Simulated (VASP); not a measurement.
# A VASP study of Al2CoO4 (r2SCAN): structure first, properties next

Wanted: the relaxed cell of Al2CoO4 and its properties. The steps: relaxing cell and atoms (r2SCAN), single point with fields (r2SCAN), bands along the symmetry lines (r2SCAN), density of states (r2SCAN), zone-centre phonons (r2SCAN) and field gradients at the nuclei (r2SCAN). The start is a computed cell from the Materials Project.

Program: VASP 6.6.1. Level of theory: r2SCAN, spin-polarised from a ferromagnetic start; plane waves and PAW (Al, Co, O). Results are calculated unless marked as measured.

Most raw output is cut from this account.

## (1) The starting structure

Before any relaxation, the start is as follows. Symmetry: Fd-3m, No. 227, cubic system. The conventional cell has a = 8.080 Å, b = 8.080 Å, c = 8.080 Å, α = 90.00°, β = 90.00°, γ = 90.00°. Nearest to Al lie 6 O at 1.91 Å. Nearest to Co lie 4 O at 1.95 Å. Nearest to O lie 3 Al at 1.91 Å and 1 Co at 1.95 Å. Farther neighbours and most contacts between anions are not listed.

## (2) Relaxing cell and atoms (r2SCAN)

Properties are meant for the cell that this level of theory prefers, so cell and atoms are relaxed first (ISIF = 3) until forces and stress are small; EDIFFG sets the threshold. r2SCAN adds the kinetic-energy density, costs more than a GGA and is run with LASPH.

INCAR

```
SYSTEM = Al2CoO4
PREC = Accurate
ENCUT = 520
EDIFF = 1E-06
NELM = 100
ISMEAR = 0
SIGMA = 0.05
LREAL = .FALSE.
ALGO = Normal
METAGGA = R2SCAN
LASPH = .TRUE.
NBANDS = 63
ISPIN = 2
MAGMOM = 0 0 0 0 2 2 0 0 0 0 0 0 0 0
LMAXMIX = 4
LORBIT = 11
LWAVE = .FALSE.
LCHARG = .FALSE.
KPAR = 8
IBRION = 2
NSW = 60
ISIF = 3
EDIFFG = -0.01
```

POSCAR

```
Al2CoO4
1.0
    0.0000000000      4.0402036295      4.0402036295
    4.0402036295      0.0000000000      4.0402036295
    4.0402036295      4.0402036295      0.0000000000
Al Co O
4 2 8
Direct
    0.6250000000      0.1250000000      0.6250000000
    0.1250000000      0.6250000000      0.6250000000
    0.6250000000      0.6250000000      0.1250000000
    0.6250000000      0.6250000000      0.6250000000
    0.0000000000      0.0000000000      0.0000000000
    0.2500000000      0.2500000000      0.2500000000
    0.3894718400      0.8315844900      0.3894718400
    0.8605281600      0.8605281600      0.8605281600
    0.3894718400      0.3894718400      0.8315844900
    0.8315844900      0.3894718400      0.3894718400
    0.4184155100      0.8605281600      0.8605281600
    0.8605281600      0.8605281600      0.4184155100
    0.3894718400      0.3894718400      0.3894718400
    0.8605281600      0.4184155100      0.8605281600
```

KPOINTS

```
Automatic mesh
0
Gamma
5 5 5
0 0 0
```

The projector-augmented-wave data sets are Al, Co and O (PBE family, release 64).

On the command line:

```console
mpirun -np 8 vasp_std
```

Wall time 4.9 min (8 MPI ranks of AMD EPYC 9R45, shared host); peak memory 3.4 GiB; 31 min of CPU time.

The magnetic state follows from one typed start and may not be the lowest. Experiment finds antiferromagnetic order in this phase (below 6.5 K, arxiv:1607.05309), so this ferromagnetic run describes another state. The gap is read on the k-mesh alone, so it is an upper bound where the band edges lie off the mesh. The PAW data sets were made with PBE, which is usual practice but a small mismatch for other functionals. The run keeps the 48 symmetry operations of its start, so it cannot find a distortion of lower symmetry.

Little changed from the start: no atom moved by 0.005 Å and no cell edge by 0.1 %.

This step gave:

- electrons: 78
- bands: 63
- irreducible k-points: 10
- symmetry operations: 48
- free energy (TOTEN): -139.7537 eV
- Fermi energy: 7.268 eV
- pressure: 0.06161 GPa
- moment of the cell, from the last line of the log: 6 μB
- metallic: no
- valence top at k: 0.4, 0.4, 0
- conduction bottom at k: 0.4, 0, 0
- least direct gap at k: -0.4, 0.4, 0
- SCF cycles over all ionic steps: 33
- gap on the k-mesh: 2.104 eV
- least direct gap on the k-mesh: 2.184 eV

Spin moment in the PAW sphere by atom:

```csv
atom,spin moment in the PAW sphere (μB)
Al1,0.00
Al2,0.00
Al3,0.00
Al4,0.00
Co5,2.65
Co6,2.65
O7,0.06
O8,0.06
O9,0.06
O10,0.06
O11,0.06
O12,0.06
O13,0.06
O14,0.06
```

It ends with a largest force of 0.008 eV/Å and a pressure of 0.06 GPa.

## (3) Single point with fields (r2SCAN)

The relaxed cell gets a fresh self-consistent run, on a basis set for its own volume, to fix the density and to check the remaining stress.

INCAR, as its differences from that of step 2:

```diff
@@ -17,7 +17,5 @@
 LWAVE = .FALSE.
-LCHARG = .FALSE.
-KPAR = 8
-IBRION = 2
-NSW = 60
-ISIF = 3
-EDIFFG = -0.01
+LCHARG = .TRUE.
+ISIF = 2
+LELF = .TRUE.
+LVHAR = .TRUE.
```

POSCAR

```
Al2CoO4
1.0
    0.0000000000      4.0440252571      4.0440252571
    4.0440252571      0.0000000000      4.0440252571
    4.0440252571      4.0440252571      0.0000000000
Al Co O
4 2 8
Direct
    0.6250000000      0.1250000000      0.6250000000
    0.1250000000      0.6250000000      0.6250000000
    0.6250000000      0.6250000000      0.1250000000
    0.6250000000      0.6250000000      0.6250000000
    0.0000000000      0.0000000000      0.0000000000
    0.2500000000      0.2500000000      0.2500000000
    0.3894339991      0.8316980128      0.3894339991
    0.8605660009      0.8605660009      0.8605660009
    0.3894339991      0.3894339991      0.8316980128
    0.8316980128      0.3894339991      0.3894339991
    0.4183019872      0.8605660009      0.8605660009
    0.8605660009      0.8605660009      0.4183019872
    0.3894339991      0.3894339991      0.3894339991
    0.8605660009      0.4183019872      0.8605660009
```

KPOINTS is that of step 2.

On the command line:

```console
mpirun -np 8 vasp_std
```

Run time: 2.5 min. Hardware: 8 MPI ranks; peak memory 1.4 GiB.

With spin, VASP writes an ELF for each channel.

This step gave:

```
SCF cycles          : 19
bands               : 64
free energy (TOTEN) : -139.7559 eV
Fermi energy        : 7.251 eV
pressure            : 0.06696 GPa
gap on the k-mesh   : 2.103 eV
```

Valence electrons inside each PAW sphere by angular momentum. Sphere charges, by row:

```csv
atom,s (e),p (e),d (e),tot (e)
Al1,0.304,0.4,0,0.705
Al2,0.304,0.4,0,0.705
Al3,0.304,0.4,0,0.705
Al4,0.304,0.4,0,0.705
Co5,0.351,0.454,7.125,7.93
Co6,0.351,0.454,7.125,7.93
O7,1.553,3.63,0,5.183
O8,1.553,3.63,0,5.183
O9,1.553,3.63,0,5.183
O10,1.553,3.63,0,5.183
O11,1.553,3.63,0,5.183
O12,1.553,3.63,0,5.183
O13,1.553,3.63,0,5.183
O14,1.553,3.63,0,5.183
```

Spin density in the ac plane at fractional y = 0.389, with atoms of O within 0.2 Å of it.

Values in units of 1e-1 e/Å³, 16 rows by 16 columns, each cell a mean:
```
0.0 0.0 0.0 0.0 0.1 0.3 0.2 0.0 0.0 0.0 0.0 0.0 0.2 0.5 0.3 0.1
0.0 0.0 0.0 0.0 0.2 1.0 1.1 0.3 0.0 0.0 0.0 0.0 0.2 1.0 1.1 0.3
0.1 0.0 0.0 0.0 0.1 0.5 1.0 0.5 0.1 0.0 0.0 0.0 0.1 0.5 1.0 0.5
0.1 0.0 0.0 0.0 0.0 0.1 0.5 0.5 0.1 0.0 0.0 0.0 0.0 0.1 0.2 0.2
0.0 0.0 0.0 0.0 0.0 0.0 0.2 0.3 0.2 0.0 0.0 0.0 0.0 0.0 0.0 0.0
0.0 0.0 0.0 0.0 0.0 0.0 0.0 0.1 0.1 0.0 0.0 0.0 0.0 0.0 0.0 0.0
0.0 0.0 0.0 0.0 0.0 0.0 0.0 0.0 0.0 0.0 0.0 0.0 0.0 0.0 0.0 0.0
0.0 0.0 0.0 0.0 0.1 0.1 0.2 0.1 0.1 0.0 0.1 0.2 0.1 0.1 0.0 0.0
0.0 0.0 0.0 0.0 0.2 0.5 0.6 0.3 0.1 0.0 0.1 0.3 0.5 0.5 0.3 0.0
0.0 0.0 0.0 0.0 0.1 1.0 1.1 0.6 0.2 0.0 0.0 0.2 0.5 1.0 1.1 0.2
0.0 0.4 0.5 0.5 0.2 0.3 1.0 0.5 0.1 0.0 0.0 0.0 0.1 0.5 1.0 0.3
0.0 1.4 4.4 5.2 2.3 0.2 0.1 0.2 0.1 0.0 0.0 0.0 0.0 0.1 0.2 0.1
0.0 0.5 3.9 8.9 5.2 0.5 0.0 0.0 0.0 0.0 0.0 0.0 0.0 0.0 0.0 0.0
0.0 0.0 0.6 3.9 4.4 0.5 0.0 0.0 0.0 0.0 0.0 0.0 0.0 0.0 0.0 0.0
0.0 0.0 0.0 0.5 1.4 0.4 0.0 0.0 0.0 0.0 0.0 0.0 0.0 0.0 0.0 0.0
0.0 0.0 0.0 0.0 0.0 0.0 0.0 0.0 0.0 0.0 0.0 0.0 0.1 0.1 0.0 0.0
```
Columns run along a (5.7 Å), rows up along c (5.7 Å). Atoms in or near the plane, at fractional coordinates: O at (0.39, 0.83), O at (0.83, 0.39), O at (0.39, 0.39), O at (0.86, 0.86).

ELF of up spins in the ac plane at fractional y = 0.389, with atoms of O within 0.2 Å of it. It is the smooth field of the valence electrons, not physical close to the nuclei.

Values, 16 rows by 16 columns, each cell a mean:
```
0.32 0.06 0.19 0.57 0.79 0.82 0.78 0.60 0.26 0.06 0.26 0.69 0.80 0.77 0.79 0.71
0.64 0.20 0.15 0.57 0.81 0.72 0.67 0.78 0.62 0.20 0.15 0.61 0.79 0.63 0.59 0.79
0.79 0.43 0.13 0.42 0.78 0.71 0.45 0.68 0.79 0.48 0.12 0.40 0.76 0.75 0.63 0.77
0.80 0.55 0.16 0.20 0.59 0.79 0.70 0.72 0.81 0.64 0.20 0.16 0.52 0.76 0.79 0.80
0.64 0.42 0.14 0.09 0.22 0.51 0.73 0.78 0.76 0.55 0.20 0.08 0.16 0.40 0.61 0.69
0.26 0.14 0.09 0.17 0.22 0.17 0.26 0.44 0.45 0.25 0.13 0.20 0.20 0.12 0.15 0.26
0.05 0.04 0.14 0.44 0.64 0.56 0.32 0.15 0.12 0.11 0.25 0.55 0.64 0.48 0.20 0.06
0.05 0.04 0.20 0.59 0.80 0.80 0.73 0.49 0.18 0.12 0.45 0.76 0.81 0.79 0.62 0.26
0.16 0.07 0.16 0.53 0.81 0.73 0.67 0.75 0.49 0.15 0.44 0.78 0.72 0.68 0.78 0.60
0.29 0.12 0.13 0.29 0.72 0.71 0.44 0.67 0.73 0.32 0.26 0.73 0.70 0.45 0.67 0.78
0.38 0.15 0.17 0.16 0.35 0.77 0.71 0.73 0.80 0.56 0.17 0.51 0.79 0.71 0.72 0.82
0.36 0.15 0.15 0.15 0.15 0.35 0.72 0.81 0.80 0.64 0.22 0.22 0.59 0.78 0.81 0.79
0.26 0.14 0.16 0.13 0.15 0.16 0.29 0.53 0.59 0.44 0.17 0.09 0.20 0.42 0.57 0.57
0.13 0.11 0.17 0.16 0.15 0.17 0.13 0.16 0.20 0.14 0.09 0.14 0.16 0.13 0.15 0.19
0.04 0.07 0.11 0.14 0.15 0.15 0.12 0.07 0.04 0.04 0.14 0.42 0.55 0.43 0.20 0.06
0.06 0.04 0.13 0.26 0.36 0.38 0.29 0.16 0.05 0.05 0.26 0.64 0.80 0.79 0.64 0.32
```
Columns run along a (5.7 Å), rows up along c (5.7 Å). Atoms in or near the plane, at fractional coordinates: O at (0.39, 0.83), O at (0.83, 0.39), O at (0.39, 0.39), O at (0.86, 0.86).

Valence density in the ac plane at fractional y = 0.389, with atoms of O within 0.2 Å of it. It is the smooth field of the valence electrons, not physical close to the nuclei.

Ten even steps from '_' (0.1 e/Å³) to '@' (7.3 e/Å³), each cell a mean:
```
________..::::__________::++--..
________::**##--________--##%%--
..______..**@@**..______..==##++
..________::**++::________..--::
____________..::..______________
________________________________
________________________________
________..::..________..::..____
________::****::______::++**--__
________..**@@**..____..**@@##::
__________::****::______::****::
____....____..::..________..::..
____..::..______________________
______....______________________
________________________________
________________________....____
```
Columns run along a (5.7 Å), rows up along c (5.7 Å). Atoms in or near the plane, at fractional coordinates: O at (0.39, 0.83), O at (0.83, 0.39), O at (0.39, 0.39), O at (0.86, 0.86).

In this run the pressure is 0.07 GPa, small enough to go on.

## (4) Bands along the symmetry lines (r2SCAN)

Levels along the symmetry lines show where the bands peak and cross; KPOINTS_OPT computes them in the converged potential.

INCAR

```
SYSTEM = Al2CoO4
PREC = Accurate
ENCUT = 520
EDIFF = 1E-06
NELM = 100
ISMEAR = 0
SIGMA = 0.05
LREAL = .FALSE.
ALGO = Normal
METAGGA = R2SCAN
LASPH = .TRUE.
NBANDS = 82
ISPIN = 2
MAGMOM = 0.003 0.003 0.003 0.003 2.647 2.647 0.056 0.056 0.056 0.056 0.056 0.056 0.056 0.056
LMAXMIX = 4
LORBIT = 11
LWAVE = .FALSE.
LCHARG = .FALSE.
KPAR = 8
```

POSCAR is that of step 3.

KPOINTS is that of step 3.

KPOINTS_OPT

```
Line mode
12
Line-mode
Reciprocal
  0.00000000   0.00000000   0.00000000 GAMMA
  0.50000000   0.00000000   0.50000000 X

  0.50000000   0.00000000   0.50000000 X
  0.50000000   0.25000000   0.75000000 W

  0.50000000   0.25000000   0.75000000 W
  0.37500000   0.37500000   0.75000000 K

  0.37500000   0.37500000   0.75000000 K
  0.00000000   0.00000000   0.00000000 GAMMA

  0.00000000   0.00000000   0.00000000 GAMMA
  0.50000000   0.50000000   0.50000000 L

  0.50000000   0.50000000   0.50000000 L
  0.62500000   0.25000000   0.62500000 U

  0.62500000   0.25000000   0.62500000 U
  0.50000000   0.25000000   0.75000000 W

  0.50000000   0.25000000   0.75000000 W
  0.50000000   0.50000000   0.50000000 L

  0.50000000   0.50000000   0.50000000 L
  0.37500000   0.37500000   0.75000000 K

  0.62500000   0.25000000   0.62500000 U
  0.50000000   0.00000000   0.50000000 X
```

On the command line:

```console
mpirun -np 8 vasp_std
```

Wall time 24 min (8 MPI ranks); peak memory 4.6 GiB.

This step gave:

- bands: 82
- Fermi energy: 7.250 eV
- pressure: 0.06193 GPa
- least gap on mesh and path: 2.082 eV
- least direct gap on mesh and path: 2.179 eV
- valence top at k: 0.4545, 0, 0.4545
- conduction bottom at k: 0.3182, 0.3182, 0.3182
- least direct gap at k: 0.375, 0.375, 0.75

Spin up. The electronic bands at the labelled points (eV, zero at the valence-band top; v1 is the highest filled band, c1 the lowest empty one):

```csv
point,v4,v3,v2,v1,c1,c2,c3,c4
Γ,-1.36,-0.90,-0.90,-0.90,3.18,7.17,7.17,7.17
0.45 of the way,-1.34,-1.34,-1.16,-1.16,4.19,7.02,7.45,7.45
X,-1.31,-1.31,-1.30,-1.30,6.19,6.19,8.14,8.14
0.45 of the way,-1.41,-1.41,-1.25,-1.25,6.25,6.25,7.93,7.93
W,-1.38,-1.38,-1.22,-1.22,6.34,6.34,7.71,7.71
0.45 of the way,-1.43,-1.35,-1.28,-1.17,6.21,6.41,7.49,8.02
K,-1.46,-1.36,-1.33,-1.12,6.14,6.39,7.37,8.30
0.45 of the way,-1.37,-1.35,-1.33,-0.94,4.64,6.79,7.10,7.94
Γ,-1.36,-0.90,-0.90,-0.90,3.18,7.17,7.17,7.17
0.45 of the way,-1.35,-1.35,-0.98,-0.98,3.95,6.71,7.50,7.50
L,-1.30,-1.30,-1.17,-1.17,5.42,5.82,7.74,8.14
0.45 of the way,-1.45,-1.35,-1.22,-1.10,5.62,6.11,7.49,8.23
U,-1.46,-1.36,-1.33,-1.12,6.14,6.39,7.37,8.30
0.45 of the way,-1.44,-1.35,-1.29,-1.16,6.19,6.40,7.45,8.09
W,-1.38,-1.38,-1.22,-1.22,6.34,6.34,7.71,7.71
0.55 of the way,-1.46,-1.36,-1.19,-1.13,5.68,6.19,7.46,8.20
L,-1.30,-1.30,-1.17,-1.17,5.42,5.82,7.74,8.14
0.45 of the way,-1.45,-1.35,-1.22,-1.10,5.62,6.11,7.49,8.23
K,-1.46,-1.36,-1.33,-1.12,6.14,6.39,7.37,8.30
jump to U,-1.46,-1.36,-1.33,-1.12,6.14,6.39,7.37,8.30
0.45 of the way,-1.41,-1.38,-1.31,-1.20,6.21,6.26,7.79,8.20
X,-1.31,-1.31,-1.30,-1.30,6.19,6.19,8.14,8.14
```

Of the projections kept (Al, Co, O), the largest for each band there; the rest of the weight can lie on other orbitals:

```csv
point,v4,v3,v2,v1,c1,c2,c3,c4
Γ,Co 0.56,Co 0.54,Co 0.54,Co 0.54,O 0.52,Co 0.51,Co 0.51,Co 0.51
X,Co 0.62,Co 0.62,Co 0.77,Co 0.77,O 0.59,O 0.59,O 0.53,O 0.53
W,Co 0.78,Co 0.78,Co 0.67,Co 0.67,O 0.58,O 0.58,O 0.59,O 0.59
K,Co 0.75,Co 0.71,Co 0.74,Co 0.62,O 0.60,O 0.56,O 0.59,O 0.52
Γ,Co 0.56,Co 0.54,Co 0.54,Co 0.54,O 0.52,Co 0.51,Co 0.51,Co 0.51
L,Co 0.55,Co 0.55,Co 0.61,Co 0.61,O 0.60,O 0.49,Al 0.37,Co 0.51
```

Spin down. Electronic bands along the path, in eV, zero at the valence-band top; v1 is the highest filled band, c1 the lowest empty one:

```csv
point,v4,v3,v2,v1,c1,c2,c3,c4
Γ,-0.32,-0.32,-0.29,-0.28,2.22,2.22,2.22,3.06
0.45 of the way,-0.30,-0.29,-0.18,-0.14,2.14,2.27,2.27,2.82
X,-0.29,-0.29,0.00,0.00,2.28,2.28,2.31,2.31
0.45 of the way,-0.26,-0.26,-0.03,-0.03,2.22,2.22,2.39,2.39
W,-0.22,-0.22,-0.07,-0.07,2.19,2.19,2.47,2.47
0.45 of the way,-0.24,-0.22,-0.07,-0.05,2.15,2.24,2.42,2.49
K,-0.25,-0.22,-0.07,-0.04,2.14,2.31,2.37,2.49
0.45 of the way,-0.23,-0.22,-0.19,-0.17,2.17,2.18,2.32,2.74
Γ,-0.32,-0.32,-0.29,-0.28,2.22,2.22,2.22,3.06
0.45 of the way,-0.26,-0.25,-0.23,-0.23,2.11,2.28,2.28,2.81
L,-0.23,-0.22,-0.13,-0.13,2.13,2.35,2.35,2.38
0.45 of the way,-0.23,-0.18,-0.15,-0.10,2.14,2.32,2.34,2.44
U,-0.25,-0.22,-0.07,-0.05,2.14,2.31,2.37,2.49
0.45 of the way,-0.24,-0.22,-0.07,-0.05,2.15,2.26,2.41,2.49
W,-0.22,-0.22,-0.07,-0.07,2.19,2.19,2.47,2.47
0.55 of the way,-0.23,-0.17,-0.16,-0.09,2.14,2.32,2.33,2.46
L,-0.23,-0.22,-0.13,-0.13,2.13,2.35,2.35,2.38
0.45 of the way,-0.23,-0.17,-0.16,-0.10,2.14,2.32,2.34,2.44
K,-0.25,-0.22,-0.07,-0.04,2.14,2.31,2.37,2.49
jump to U,-0.25,-0.22,-0.07,-0.05,2.14,2.31,2.37,2.49
0.45 of the way,-0.27,-0.26,-0.03,-0.02,2.19,2.29,2.33,2.40
X,-0.29,-0.29,0.00,0.00,2.28,2.28,2.31,2.31
```

Of the projections kept (Al, Co, O), the largest for each band there; the rest of the weight can lie on other orbitals:

```csv
point,v4,v3,v2,v1,c1,c2,c3,c4
Γ,Co 0.94,Co 0.94,Co 0.96,Co 0.95,Co 0.87,Co 0.87,Co 0.87,Co 0.89
X,Co 0.94,Co 0.94,Co 0.88,Co 0.88,Co 0.89,Co 0.89,Co 0.94,Co 0.94
W,Co 0.93,Co 0.93,Co 0.89,Co 0.89,Co 0.91,Co 0.91,Co 0.91,Co 0.91
K,Co 0.94,Co 0.92,Co 0.89,Co 0.88,Co 0.92,Co 0.89,Co 0.93,Co 0.92
Γ,Co 0.94,Co 0.94,Co 0.96,Co 0.95,Co 0.87,Co 0.87,Co 0.87,Co 0.89
L,Co 0.93,Co 0.93,Co 0.89,Co 0.89,Co 0.94,Co 0.88,Co 0.88,Co 0.95
```

The path lowers the gap by 0.02 eV against the mesh alone, so a band edge lies off the mesh.

Spin up: On this path the gap is direct, 4.08 eV, with the valence top at Γ and the conduction bottom at Γ. Spin down: On this path the gap is indirect, 2.08 eV, with the valence top between Γ and X and the conduction bottom between Γ and L. The least direct gap is 2.18 eV.

## (5) Density of states (r2SCAN)

A density of states needs more k-points than a total energy; ISMEAR = -5 takes tetrahedra, and LORBIT projects the states on the PAW spheres. The mesh is finer than in the run before.

INCAR, as its differences from that of step 4:

```diff
@@ -5,3 +5,3 @@
 NELM = 100
-ISMEAR = 0
+ISMEAR = -5
 SIGMA = 0.05
@@ -19 +19,2 @@
 KPAR = 8
+NEDOS = 2001
```

POSCAR is that of step 4.

KPOINTS

```
Automatic mesh
0
Gamma
7 7 7
0 0 0
```

On the command line:

```console
mpirun -np 8 vasp_std
```

Wall time 5.9 min (8 MPI ranks); peak memory 5 GiB; 38 min of CPU time.

This step gave:

```yaml
irreducible_k_points: 20
free_energy_toten: -139.7558 eV
fermi_energy: 7.032 eV
pressure: 0.06172 GPa
valence_top_at_k: 0.4286, 0.4286, 0
conduction_bottom_at_k: 0.2857, 0, 0
least_direct_gap_at_k: -0.4286, 0.2857, 0
gap_on_the_k_mesh: 2.086 eV
least_direct_gap_on_the_k_mesh: 2.194 eV
```

The density of states has structure finer than the step of the table below, so its rows give means over 1 eV, whole bins alone (the curve runs from -12.0 to 7.99 eV). Peaks (eV: height): total down -3.6: 13.6, -3.0: 13.7, -0.3: 19.4, 2.3: 16.5; total up -3.7: 13.1, -3.3: 11.4, -1.5: 14.3, -1.3: 18.0; O p up -4.1: 6.42, -3.7: 7.39, -3.3: 7.79, -1.3: 5.48; O p down -4.0: 6.22, -3.8: 8.66, -3.6: 8.77, -3.0: 9.44; Co d up -2.2: 4.32, -2.1: 4.69, -1.5: 9.51, -1.3: 10.0.

States under -12.0 eV and over 8.0 eV are left out. Density of states against energy, zero at the valence-band top; means over each step; 7 of 16 lines; values in states/eV/cell:

```csv
energy (eV),total down,total up,O p up,O p down,Co d up,Co d down,Co p up
-9,0,0,0,0,0,0,0
-8,1.15,2.92,1.34,0.524,0.184,0.0151,0.0567
-7,5.21,3.97,1.85,2.51,0.251,0.152,0.0347
-6,2.08,3.36,1.68,1.09,0.445,0.0557,0.0396
-5,3.81,5.17,2.47,2.22,1.25,0.131,0.0771
-4,7.03,6.38,3.66,4.42,0.887,0.476,0.0472
-3,4.77,2.25,1.52,3.28,0.0964,0.239,0.0265
-2,0,5.34,0.840,0,3.85,0,0.0667
-1,0,4.68,1.41,0,2.65,0,0.109
0,4.02,0,0,0.299,0,3.46,0
1,0,0,0,0,0,0,0
2,3.24,0,0,0.223,0,2.49,0
3,2.76,0.00800,4.2e-4,0.192,0,2.33,2.8e-6
4,0.0716,0.148,0.0182,0.00606,1.5e-4,2.0e-4,0.00128
5,0.242,0.424,0.0777,0.0338,0.00289,0.00337,0.00519
6,0.529,0.846,0.160,0.0961,0.0196,0.0168,0.0222
7,1.05,1.34,0.168,0.154,0.0569,0.0511,0.0744
```

The gap on this mesh is 2.09 eV. In the top eV of the valence band the largest shares in the PAW spheres are Co d 85 % and O p 8 %; in the lowest eV of the conduction band, Co d 80 % and O p 7 %. The rest lies in smaller channels or between the spheres.

(Part 1 of 2 ends here.)

[Lines on the potential files, build, host, timing and source positions are cut from VASP's logs without a mark.]

[Logs are printed without paths, hosts, clocks, repeated set-up lines and the standing remarks that a program may print on its own settings, such as how far it seeks lower states.]

[Hosts, paths, dates, database ids (printed as entryN), source tags and the programs' standing remarks are cut or masked in the printed files.]

[A measured line is paired with the nearest computed mode of its activity, which favours agreement.]

[In band tables of VASP the shares of atoms and orbitals are scaled to a sum of 1 inside the atoms' spheres.]
